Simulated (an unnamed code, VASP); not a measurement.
# TaC: VASP beside the unnamed code, part 2 of 2

Aim: how closely do two programs agree when they are given the same cell, functional and k mesh? The cell is taken from a series of runs on this material, whose earlier steps may have relaxed, scaled, displaced or heated it; both programs get it as it stands.

VASP 6.6.1 and the unnamed code.

So far: Starting point; VASP: zone-centre phonons, PBEsol.

### 3. The unnamed code: zone-centre phonons, PBEsol

Level of this step: the unnamed code beside VASP: Kohn-Sham DFT, plane waves, PBEsol (unnamed code).

The unnamed code runs on its PAW soft_1 files.

The same cell, functional, mesh and smearing now go to the unnamed code, which takes its cutoff from its data sets.

File input.yaml:

```yaml
crystal:
  lattice:
    - [0.0306109014, 2.2335457411, 2.2162285494]
    - [2.2335457411, 0.0306109014, 2.2162285494]
    - [2.2641566425, 2.2641566425, 0.0]
  atoms:
    - { symbol: C, position: [0.5, 0.5, 0.5] }
    - { symbol: Ta, position: [0.0, 0.0, 0.0] }
kpoints:
  mp_grid: { grid: [16, 16, 16] }
hamiltonian:
  xc: pbesol
  pseudopotentials: { kind: paw, paw: { folder: soft_1 }, xc_functional: pbe }
scf:
  occupations: { method: methfessel_paxton, width: 0.2 }
output:
  eigenvalues: true
phonons:
  method: dfpt
```

Command:

```bash
$ dft run input.yaml --threads 4 --pin off --max-ram 10240MiB --backend cpu --events-out ev --progress --plain --runs-dir out
```

Numbers of over 12 decimals in the logs are rounded to 6 here.

The program printed:

```text
zone centre: on kpoints.mp_grid the ground state, and the responses unless they are solved on pairs of k-points, stand on 1098 of the mesh's 4096 k-points, reduced under 4 symmetry operations, with k and −k counted as one. Each operation leaves every solved displacement unchanged or reverses it
Engine: dft, x86_64-unknown-linux-gnu
Pseudopotentials: kind: paw
Pseudopotential: C, paw, valence charge 4, recommended cutoff 420 eV (normal), soft_1/C.paw
Pseudopotential: Ta, paw, valence charge 13, recommended cutoff 420 eV (normal), soft_1/Ta.paw
Functional definition: PBEsol
  exchange = pbesol_x
  correlation = pbesol_c
Crystal: 2 atoms, lattice volume = 22.108 Å³
Basis set: ecut = 420 eV, 427 PW (Γ), exchange–correlation on 48×48×48 points (8 copies of the dense FFT grid, shifted against one another)
Bands: 13, of which v1, the nominal top of the filled ones, is band 9 counted from 1 (8 counted from 0)
Symmetry: 8 space group operations
k-points: 1098 of 4096 (irreducible under 4 space group operations)
Non-local potential: C, projectors of the file, l = 0: 2, l = 1: 2, l = 2: 1
Non-local potential: Ta, projectors of the file, l = 0: 3, l = 1: 2, l = 2: 2, l = 3: 1
PAW form: soft (Blöchl's): semilocal exchange-correlation on the pseudo side does not see the compensation charge
PAW frozen core: C, regenerated for the run's functional, and the local potential with it (the file was generated under x = pbe(κ = 0.804, μ = 0.219515), c = pbe(β = 0.066725))
PAW frozen core: Ta, regenerated for the run's functional, and the local potential with it (the file was generated under x = pbe(κ = 0.804, μ = 0.219515), c = pbe(β = 0.066725))
PAW one-centre angular grid: C, 110 points (default); XC on 64 Gauss nodes
PAW one-centre angular grid: Ta, 590 points (default); XC on 64 Gauss nodes
Initial density: superposition of atomic densities (chi_scale 0.1, normalization cell, long waves kept (reshape's long-wave potential 0.00 eV rms))
Initial wavefunctions: pseudopotential atomic-orbital guess
Functional: x = pbesol(κ = 0.804, μ = 0.123457), c = pbesol(β = 0.046)
SCF iter   1: F=—  HF=-10056.283249 eV  |F-HF|=—  |Δ(HF+E_count)|=         —  Δρ=1.02e-1  dr2=3.26e0  ethr=3.10e-3  ⟨swp⟩=5.0  Hψ=154267  notcnv=0  defer=1
automatic band count: the SCF goes on with 17 bands, as 13 were too few: they end inside the smearing window of the response
preconditioner: auto → none  [metal: Δε(μ)=0.009 eV  Ē_g=15.199 eV  σ=0.200 eV  W_gap=0.04  n_scr=8 (ndim 8)  ℏωp=23.7 eV  f_vac=0.000  D(μ)=0.63/eV (n_scr^D=0)  sad-step TF]
SCF iter   2: F=—  HF=-10055.933661 eV  |F-HF|=—  |Δ(HF+E_count)|=   3.50e-1  S|Δr|=    0.00e0  Δρ=7.70e-2  dr2=1.87e0  ethr=3.10e-3  ⟨swp⟩=1.2  Hψ=27676  notcnv=0  defer=279
SCF iter   3: F=—  HF=-10055.480076 eV  |F-HF|=—  |Δ(HF+E_count)|=   4.54e-1  S|Δr|=    0.00e0  Δρ=2.01e-2  dr2=1.24e-1  ethr=3.10e-3  ⟨swp⟩=2.0  Hψ=25799  notcnv=0  defer=279
SCF iter   4: F=—  HF=-10055.448099 eV  |F-HF|=—  |Δ(HF+E_count)|=   3.20e-2  S|Δr|=    0.00e0  Δρ=7.61e-4  dr2=8.39e-5  ethr=7.30e-4  ⟨swp⟩=1.1  Hψ=26884  notcnv=0  defer=2793
SCF iter   5: F=—  HF=-10055.448128 eV  |F-HF|=—  |Δ(HF+E_count)|=   2.84e-5  S|Δr|=    0.00e0  Δρ=9.54e-5  dr2=7.09e-7  ethr=4.93e-7  ⟨swp⟩=2.1  Hψ=22023  notcnv=0  defer=2864
SCF iter   6: F=—  HF=-10055.448128 eV  |F-HF|=—  |Δ(HF+E_count)|=   5.37e-8  S|Δr|=    0.00e0  Δρ=1.56e-5  dr2=2.21e-8  ethr=4.17e-9  ⟨swp⟩=2.4  Hψ=24459  notcnv=0  defer=3011
SCF iter   7: F=—  HF=-10055.448128 eV  |F-HF|=—  |Δ(HF+E_count)|=   2.21e-9  S|Δr|=    0.00e0  Δρ=2.73e-6  dr2=1.13e-9  ethr=1.30e-10  ⟨swp⟩=2.4  Hψ=24629  notcnv=0  defer=3011
SCF iter   8: F=-10055.448128 eV  HF=-10055.448128 eV  |F-HF|=1.82e-12  |Δ(HF+E_count)|=  3.09e-11  S|Δr|=    0.00e0  Δρ=2.32e-7  dr2=5.72e-12  ethr=1.00e-12  ⟨swp⟩=9.7  Hψ=98323  notcnv=0
SCF 1 converged in 8 iterations: F = -10055.448128 eV  dr2 = 5.72e-12
  greatest PAW one-centre occupation: 0.999 electrons in one spin orbital (limit 2), on the Ta atom at site 1 (counted from 0), in its partial waves of l = 0
DFPT response loops at Γ: preconditioner auto → Kerker (q_TF=auto, 2.611 Å⁻¹) (partly filled bands, converged f_vac=0.000); β = 1.00, the filter's whole step (`scf.mixing.beta` (0.50) is not read by the response loops under this deck's `scf.mixing.preconditioner`; to damp them name `kerker` or `kerker_dos`, under which they read `scf.mixing.beta`, and type it under 1.00, their step now; both keys bind the ground state too); Broyden in place of MSR1
SCF converged after 8 iterations
Stability not checked: this state was not tested for a lower state beside it, because cold or Methfessel-Paxton smearing, or corrected tetrahedra, fill the levels in a way that the test cannot read (fill_not_monotonic; see scf.lower_state_search)
Free energy (F): -10055.448128 eV
Harris-Foulkes:  -10055.448128 eV  (|F-HF|=1.82e-12)
Internal energy: -10055.450694 eV  (E = F + TS)
E sigma→0 (E₀):  -10055.448769 eV
Entropy (-TS):   0.002566 eV (1.283 meV/atom)
Fermi energy:    19.736366 eV
--- Per-component energies (eV) ---
  E_band       = -67.970689
  E_kinetic    = 479.891298
  E_local      = -547.929942  (includes V_loc(G=0)·N_el)
  E_nonlocal   = 14.942112
  E_hartree    = 195.392905
  E_xc         = -366.771533
  E_vxc        = -292.933580  (∫ρ·V_xc dr)
  E_paw        = -8277.364666  (= ΣΔE_a)
  E_vpaw       = -112.726507  (= ΣTr[D̂ρ^β])
  E_aug_tail   = 0.000123  (compensation charges beyond the density's cutoff)
  E_ewald      = -1553.845804
  E_core_change = 0.234813  (= ΣΔE_core)
  E_smearing   = 0.002566  (= −TS)
  E_closure    = -0.000000  (closes the sum)
  Σ components = -10055.448128   (vs F -10055.448128, Δ=0.00e0)
--- Band table (eV; the first three rows and the last of 1098) ---
  k-point 0: bands = [... 5 lower, 18.1763, 18.4475, 18.5865, 19.1753, 19.3165, 19.3870, 20.3693, 20.4691, ... 4 higher]
  k-point 1: bands = [... 5 lower, 17.6729, 18.0975, 18.2961, 18.9422, 19.0453, 19.5921, 21.2181, 21.2775, ... 4 higher]
  k-point 2: bands = [... 5 lower, 16.6684, 17.2577, 17.4205, 19.0700, 19.2383, 20.0371, 22.5398, 22.6103, ... 4 higher]
  k-point 1097: bands = [... 5 lower, 15.1703, 15.2211, 17.8221, 18.1414, 22.3948, 23.8694, 23.8821, 26.6735, ... 4 higher]
--- Phonons (Γ-DFPT): 4 representative perturbations + reference, on 1098 of 4096 k-points (Σ response iterations 12) ---
  k mesh reduced under 4 symmetry operations, with k and −k counted as one. Each operation leaves every solved displacement unchanged or reverses it
  ASR residual: 1.208e-4 → 0.000e0 eV/Å²; symmetrization residual: 2.241e-7 eV/Å²
  ASR residual per site (eV/Å²): 1.21e-4 5.37e-5
  Γ frequencies (cm⁻¹): 0.00 0.00 0.00 537.34 546.95 572.54
  non-analytic LO–TO correction: not included (Born effective charges unavailable; polar crystals: no LO–TO splitting at Γ)
```

It took 1.7 min on 4 threads of Intel Xeon at 2.50GHz (Skylake/Cascade Lake), shared host; peak memory 1.2 GiB.

### 4. Comparison

Known differences besides the potentials themselves: the data sets hold 17 valence electrons in the unnamed code (on its PAW soft_1 files) and 15 in VASP; the cutoff is 420 eV in the unnamed code and 600 eV in VASP; the unnamed code makes its cores anew for this functional, VASP keeps those of its PBE data sets. Total energies have different zeros and are not compared.

Compared:

```csv
quantity,unnamed code,VASP,difference
optical mode 1 (cm⁻¹),537.3,538.2,-0.16 %
optical mode 2 (cm⁻¹),547.0,547.9,-0.17 %
optical mode 3 (cm⁻¹),572.5,573.6,-0.18 %
```

Modes are paired by rising frequency, not by their patterns, so a pair may set unlike modes beside each other; they are those without the splitting of longitudinal modes.

### 5. Results

| Property | Result |
| --- | --- |
| r.m.s. difference of the optical zone-centre modes, each program's sorted by frequency (zone-centre phonons, PBEsol) | 0.95 cm⁻¹ |

What this shows: The r.m.s. difference of the optical zone-centre modes, each program's sorted by frequency is 0.95 cm⁻¹ (zone-centre phonons, PBEsol). The data sets hold unlike numbers of valence electrons (17 in the unnamed code and 15 in VASP), so part of the differences may come from the potentials. How closely two codes agree says nothing of how well the functional describes the real material.

[Lines on the potential files, build, host, timing and source positions are cut from VASP's logs without a mark.]

[Logs are printed without paths, hosts, clocks, repeated set-up lines and the standing remarks that a program may print on its own settings, such as how far it seeks lower states.]

[Hosts, paths, dates, database ids (printed as entryN), source tags and the programs' standing remarks are cut or masked in the printed files.]

[VASP runs that did not converge can be left out without a line of their own.]
